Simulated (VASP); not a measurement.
Here is a VASP 6.6.1 calculation.

The input INCAR:

```
SYSTEM = Li3Rh
PREC     = Accurate       ! precision mode
ENCUT    = 520            ! plane-wave cutoff, eV
EDIFF    = 1E-6           ! SCF threshold, eV
ISMEAR   = 0              ! smearing method
SIGMA    = 0.1            ! smearing width, eV
LREAL    = .FALSE.        ! projectors in reciprocal space
LASPH    = .TRUE.         ! aspherical terms in the spheres
NELM     = 100            ! most SCF steps
ALGO     = Normal         ! electronic algorithm
ISIF     = 2              ! what is computed and relaxed
LWAVE    = .FALSE.        ! write WAVECAR
LCHARG   = .FALSE.        ! write CHGCAR
GGA      = PS             ! functional
NBANDS   = 20             ! bands
```

The input KPOINTS:

```
Automatic mesh
0
G
  12 12 12
  0 0 0
```

The input POSCAR:

```
Li3Rh
1.0
    0.0000000000      2.9745369741      2.9745369741
    2.9745369741      0.0000000000      2.9745369741
    2.9745369741      2.9745369741      0.0000000000
Li Rh
3 1
Direct
    0.2500000000      0.2500000000      0.2500000000
    0.7500000000      0.7500000000      0.7500000000
    0.5000000000      0.5000000000      0.5000000000
    0.0000000000      0.0000000000      0.0000000000
```

Potentials or basis: VASP PAW PBE potentials, release 64 (Li_sv, Rh_pv).

Command:

```bash
$ cat potpaw_PBE.64/Li_sv/POTCAR potpaw_PBE.64/Rh_pv/POTCAR > POTCAR
$ mpirun -np 1 vasp_std > vasp.out
```

**Question.** Predict the band gap on the k mesh.

**Answer.** None (metal or under the smearing width).

Timing: the PBEsol single point behind this (4 atoms in its input) needed 38 s on one MPI rank of Intel Xeon Platinum 8488C (Sapphire Rapids). The host was shared, so the time is rough.
